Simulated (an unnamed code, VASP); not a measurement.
# MnO (Manganosite): VASP beside the unnamed code, part 2 of 2

One calculation is typed for both programs; each brings its own data sets. How far apart do they land? The cell is taken from a series of runs on this material, whose earlier steps may have relaxed, scaled, displaced or heated it; both programs get it as it stands.

VASP 6.6.1 and the unnamed code.

So far: The structure; the unnamed code: single point, PBE0.

## 3. VASP: single point, PBE0

Level of this step: PBE0, spin-polarised from a ferromagnetic start; plane waves and PAW (Mn_pv, O) (VASP).

The same cell, functional, mesh and smearing now go to VASP, with its own data sets.

Lines of VASP's logs that name or quote its potential files are left out.

The run reads the wave functions of an earlier VASP run, which isn't shown here.

INCAR reads:

```
SYSTEM = MnO
PREC = Accurate
ENCUT = 520
EDIFF = 1E-06
NELM = 100
ISMEAR = -1
SIGMA = 0.05
LREAL = .FALSE.
ALGO = Normal
LHFCALC = .TRUE.
AEXX = 0.25
GGA = PE
LASPH = .TRUE.
NBANDS = 33
ISPIN = 2
MAGMOM = 4.3 4.3 0.23 0.23
LMAXMIX = 4
PRECFOCK = Fast
LORBIT = 11
LWAVE = .FALSE.
LCHARG = .FALSE.
KPAR = 16
ISIF = 2
```

POSCAR reads:

```
MnO
1.0
    0.0000000000     -2.2230000000     -2.2230000000
    0.0000000000      2.2230000000     -2.2230000000
    4.4460000000      0.0000000000      0.0000000000
Mn O
2 2
Direct
    0.5000000000      0.5000000000      0.5000000000
    0.0000000000      0.0000000000      0.0000000000
    0.5000000000      0.5000000000      0.0000000000
    0.0000000000      0.0000000000      0.5000000000
```

KPOINTS reads:

```
Automatic mesh
0
Gamma
6 6 5
0 0 0
```

PAW data sets: Mn_pv and O (PBE family, release 64).

Command:

```bash
mpirun -np 16 vasp_std
```

Numbers of over 12 decimals in the logs are rounded to 6 here.

Output:

```text
[banner, memory and clock lines left out]
running   16 mpi-ranks, on    1 nodes
 distrk:  each k-point on    1 cores,   16 groups
 distr:  one band on    1 cores,    1 groups

 POSCAR found type information on POSCAR MnO
 POSCAR found :  2 types and       4 ions
|                                                                             |
|           W    W    AA    RRRRR   N    N  II  N    N   GGGG   !!!           |
|           W    W   A  A   R    R  NN   N  II  NN   N  G    G  !!!           |
|           W    W  A    A  R    R  N N  N  II  N N  N  G       !!!           |
|           W WW W  AAAAAA  RRRRR   N  N N  II  N  N N  G  GGG   !            |
|           WW  WW  A    A  R   R   N   NN  II  N   NN  G    G                |
|           W    W  A    A  R    R  N    N  II  N    N   GGGG   !!!           |
|                                                                             |
|     For optimal performance we recommend to set                             |
|       NCORE = 2 up to number-of-cores-per-socket                            |
|     NCORE specifies how many cores store one orbital (NPAR=cpu/NCORE).      |
|     This setting can greatly improve the performance of VASP for DFT.       |
|     The default, NCORE=1 might be grossly inefficient on modern             |
|     multi-core architectures or massively parallel machines. Do your        |
|     Unfortunately you need to use the default for GW and RPA                |
|     calculations (for HF NCORE is supported but not extensively tested      |
|     yet).                                                                   |
|                                                                             |

 LDA part: xc-table for (Slater+PW92), standard interpolation
 found WAVECAR, reading the header
 POSCAR, INCAR and KPOINTS ok, starting setup
 FFT: planning ... GRIDC
 FFT: planning ... GRID_SOFT
 FFT: planning ... GRID
 reading WAVECAR
 the WAVECAR file was read successfully
 initial charge from wavefunction
 entering main loop
       N       E                     dE             d eps       ncg     rms          rms(c)
DAV:   1    -0.507175597056E+02   -0.50718E+02   -0.81112E-01  4297   0.992E+00    0.482E+00
DAV:   2    -0.509716077584E+02   -0.25405E+00   -0.22825E-01  4475   0.417E+00    0.341E+00
DAV:   3    -0.509745715772E+02   -0.29638E-02   -0.49365E-02  4103   0.159E+00    0.192E+00
DAV:   4    -0.509753847714E+02   -0.81319E-03   -0.33775E-03  4032   0.627E-01    0.107E+00
DAV:   5    -0.509751953335E+02    0.18944E-03   -0.12175E-03  3982   0.278E-01    0.575E-01
DAV:   6    -0.509753188477E+02   -0.12351E-03   -0.24289E-04  4070   0.122E-01    0.344E-01
DAV:   7    -0.509752909339E+02    0.27914E-04   -0.60025E-05  4080   0.829E-02    0.212E-01
DAV:   8    -0.509753144918E+02   -0.23558E-04   -0.25980E-05  3999   0.380E-02    0.126E-01
DAV:   9    -0.509753129184E+02    0.15734E-05   -0.87008E-06  4028   0.219E-02    0.755E-02
DAV:  10    -0.509753164687E+02   -0.35502E-05   -0.29509E-06  3671   0.138E-02    0.430E-02
DAV:  11    -0.509753161031E+02    0.36559E-06   -0.87511E-07  2958   0.826E-03
   1 F= -.50975316E+02 E0= -.50975316E+02  d E =-.103061E-09  mag=    10.0018
```

OUTCAR, selected parts (step 3):

```text
ion  position               nearest neighbor table
   1  0.500  0.500  0.500-   3 2.22   4 2.22   3 2.22   4 2.22   4 2.22   4 2.22   2 3.14   2 3.14
                             2 3.14   2 3.14   2 3.14   2 3.14   2 3.14   2 3.14
   2  0.000  0.000  0.000-   3 2.22   4 2.22   4 2.22   3 2.22   3 2.22   3 2.22   1 3.14   1 3.14
                             1 3.14   1 3.14   1 3.14   1 3.14   1 3.14   1 3.14
   3  0.500  0.500  0.000-   1 2.22   2 2.22   1 2.22   2 2.22   2 2.22   2 2.22
   4  0.000  0.000  0.500-   1 2.22   2 2.22   2 2.22   1 2.22   1 2.22   1 2.22

  LATTYP: Found a simple tetragonal cell.
 ALAT       =     3.1437967492
 C/A-ratio  =     1.4142135624

 Subroutine GETGRP returns: Found 16 space group operations
 (whereof 16 operations were pure point group operations)

The static configuration has the point symmetry D_4h.

 Found     30 irreducible k-points:

   k-points           NKPTS =     30   k-points in BZ     NKDIM =    180   number of bands    NBANDS=     33

   dimension x,y,z NGX =    24 NGY =   24 NGZ =   36
   dimension x,y,z NGXF=    48 NGYF=   48 NGZF=   72

   ENCUT  =  520.0 eV  38.22 Ry    6.18 a.u.   5.85  5.85  8.27*2*pi/ulx,y,z

   NELECT =      38.0000    total number of electrons

 k-points in reciprocal lattice and weights: Automatic mesh
   0.00000000  0.00000000  0.00000000       0.006
   0.16666667  0.00000000  0.00000000       0.022
   0.33333333  0.00000000  0.00000000       0.022
   0.50000000  0.00000000  0.00000000       0.011
   0.16666667  0.16666667  0.00000000       0.022
   0.33333333  0.16666667  0.00000000       0.044
   0.50000000  0.16666667  0.00000000       0.022
   0.33333333  0.33333333  0.00000000       0.022
   0.50000000  0.33333333  0.00000000       0.022
[...]
0.50000000  0.33333333  0.40000000       0.044
   0.50000000  0.50000000  0.40000000       0.011

  exchange ACFDT corr.  =         0.00000000  see jH, gK, PRB 81, 115126

 average (electrostatic) potential at core
       1 -59.8883       2 -59.8883       3 -61.8817       4 -61.8817

 E-fermi :   6.8536

 spin component 1
 k-point     1 :       0.0000    0.0000    0.0000
  band No.  band energies     occupation
    ...
     20       2.3748      1.00000
     21       2.5432      1.00000
     22       2.9110      1.00000
     23       2.9110      1.00000
     24       2.9580      1.00000
     25       7.7902      0.00000
     26      13.6853      0.00000
     27      16.7468      0.00000
     28      18.7443      0.00000
     29      22.4981      0.00000
    ...

 k-point     2 :       0.1667    0.0000    0.0000
  band No.  band energies     occupation
    ...
     20       2.8734      1.00000
     21       3.0162      1.00000
     22       3.2533      1.00000
     23       3.6203      1.00000
     24       3.8875      1.00000
     25       9.0078      0.00000
     26      14.4133      0.00000
     27      16.7295      0.00000
     28      17.7377      0.00000
     29      20.8729      0.00000
    ...

 k-point     3 :       0.3333    0.0000    0.0000
  band No.  band energies     occupation
    ...
     20       3.2384      1.00000
     21       3.2393      1.00000
     22       3.5070      1.00000
     23       5.0259      1.00000
     24       5.2447      1.00000
     25      11.2001      0.00000
     26      15.5007      0.00000
     27      16.1564      0.00000
     28      16.8253      0.00000
     29      18.7617      0.00000
    ...

 k-point     4 :       0.5000    0.0000    0.0000
  band No.  band energies     occupation
    ...
     20       3.3633      1.00000
     21       3.5032      1.00000
     22       3.5032      1.00000
     23       5.7209      1.00000
     24       5.7209      1.00000
     25      13.3775      0.00000
     26      13.3775      0.00000
     27      17.3971      0.00000
     28      17.3971      0.00000
     29      17.9804      0.00000
    ...

 k-point     5 :       0.1667    0.1667    0.0000
  band No.  band energies     occupation
    ...
     20       2.9263      1.00000
     21       3.0405      1.00000
     22       3.0405      1.00000
     23       3.6715      1.00000
     24       4.1057      1.00000
     25      10.1318      0.00000
     26      15.1106      0.00000
     27      16.7669      0.00000
     28      17.5109      0.00000
     29      20.5556      0.00000
    ...

 k-point     6 :       0.3333    0.1667    0.0000
  band No.  band energies     occupation
    ...
     20       3.2550      1.00000
     21       3.2616      1.00000
     22       3.2891      1.00000
     23       4.4330      1.00000
     24       4.6557      1.00000
     25      12.0210      0.00000
     26      15.8408      0.00000
     27      16.4171      0.00000
     28      16.9965      0.00000
     29      19.0308      0.00000
    ...

  Total        0.4344858      0.4370862      0.4370862      0.0000000      0.0000000     -0.0000000
  in kB       15.8419191     15.9367319     15.9367319      0.0000000      0.0000000     -0.0000000
  external PRESSURE =      15.9051276 kB  Pullay stress =       0.0000000 kB

  energy-cutoff  :      520.00
  volume of cell :       43.94
      direct lattice vectors                 reciprocal lattice vectors
     0.000000000 -2.223000000 -2.223000000     0.000000000 -0.224921278 -0.224921278
     0.000000000  2.223000000 -2.223000000     0.000000000  0.224921278 -0.224921278
     4.446000000  0.000000000  0.000000000     0.224921278  0.000000000  0.000000000

 POSITION                                       TOTAL-FORCE (eV/Angst)
 -----------------------------------------------------------------------------------
      2.22300      0.00000     -2.22300         0.000000      0.000000      0.000000
      0.00000      0.00000      0.00000         0.000000     -0.000000      0.000000
      0.00000      0.00000     -2.22300         0.000000     -0.000000      0.000000
      2.22300      0.00000      0.00000         0.000000     -0.000000     -0.000000
 -----------------------------------------------------------------------------------
    total drift:                                0.000000      0.000000     -0.000000

  FREE ENERGIE OF THE ION-ELECTRON SYSTEM (eV)
  ---------------------------------------------------
  free  energy   TOTEN  =       -50.9753161031 eV

  energy  without entropy=      -50.9753161030  energy(sigma->0) =      -50.97531610

 total charge
# of ion       s       p       d       tot
------------------------------------------
    1        0.197   6.177   4.950  11.324
    2        0.197   6.177   4.950  11.324
    3        1.557   3.483   0.000   5.040
    4        1.557   3.483   0.000   5.040
--------------------------------------------------
tot          3.507  19.319   9.900  32.727

 magnetization (x)
# of ion       s       p       d       tot
------------------------------------------
    1        0.025   0.019   4.541   4.585
    2        0.025   0.019   4.541   4.585
    3        0.026   0.173   0.000   0.199
    4        0.026   0.173   0.000   0.199
--------------------------------------------------
tot          0.103   0.384   9.081   9.568

[... 6 further parts left out ...]
```

The magnetic state follows from one typed start and may not be the lowest.

## 4. Differences

Known differences besides the potentials themselves: exact exchange at q = 0 is treated differently, which shows on coarse meshes; VASP keeps PBE cores, the unnamed code makes them for the functional; the data sets hold 42 valence electrons in the unnamed code (on its default PAW (the set named soft_2) files) and 38 in VASP; the cutoff is 420 eV in the unnamed code and 520 eV in VASP; VASP takes a coarser grid for exact exchange (PRECFOCK = Fast); site moments are counted in spheres of each program's own size. Total energies have different zeros and are not compared.

Compared:

```csv
quantity,unnamed code,VASP,difference
gap on the k mesh (eV),1.966,1.983,-0.017
total moment (μB),10.00,10.00,0.00
moment on Mn1 (μB),4.30,4.58,-0.28
moment on Mn2 (μB),4.30,4.58,-0.28
moment on O3 (μB),0.23,0.20,+0.03
moment on O4 (μB),0.23,0.20,+0.03
```

A gap on the mesh is an upper bound, since the band edges may lie between its points.

## 5. What came out

| Item | Value |
| --- | --- |
| difference in gap on the k mesh (single point, PBE0) | -0.017 eV |

In words: The difference in gap on the k mesh is -0.017 eV (single point, PBE0), within the 0.08 eV picked in this series as the mark of a large difference. The data sets hold unlike numbers of valence electrons (42 in the unnamed code and 38 in VASP), so part of the differences may come from the potentials. Such differences can come from data sets, numerical settings and the points named under the comparisons, not from the functional's error against experiment.

[Lines on the potential files, build, host, timing and source positions are cut from VASP's logs without a mark.]

[Logs are printed without paths, hosts, clocks, repeated set-up lines and the standing remarks that a program may print on its own settings, such as how far it seeks lower states.]

[Hosts, paths, dates, database ids (printed as entryN), source tags and the programs' standing remarks are cut or masked in the printed files.]

[VASP runs that did not converge can be left out without a line of their own.]
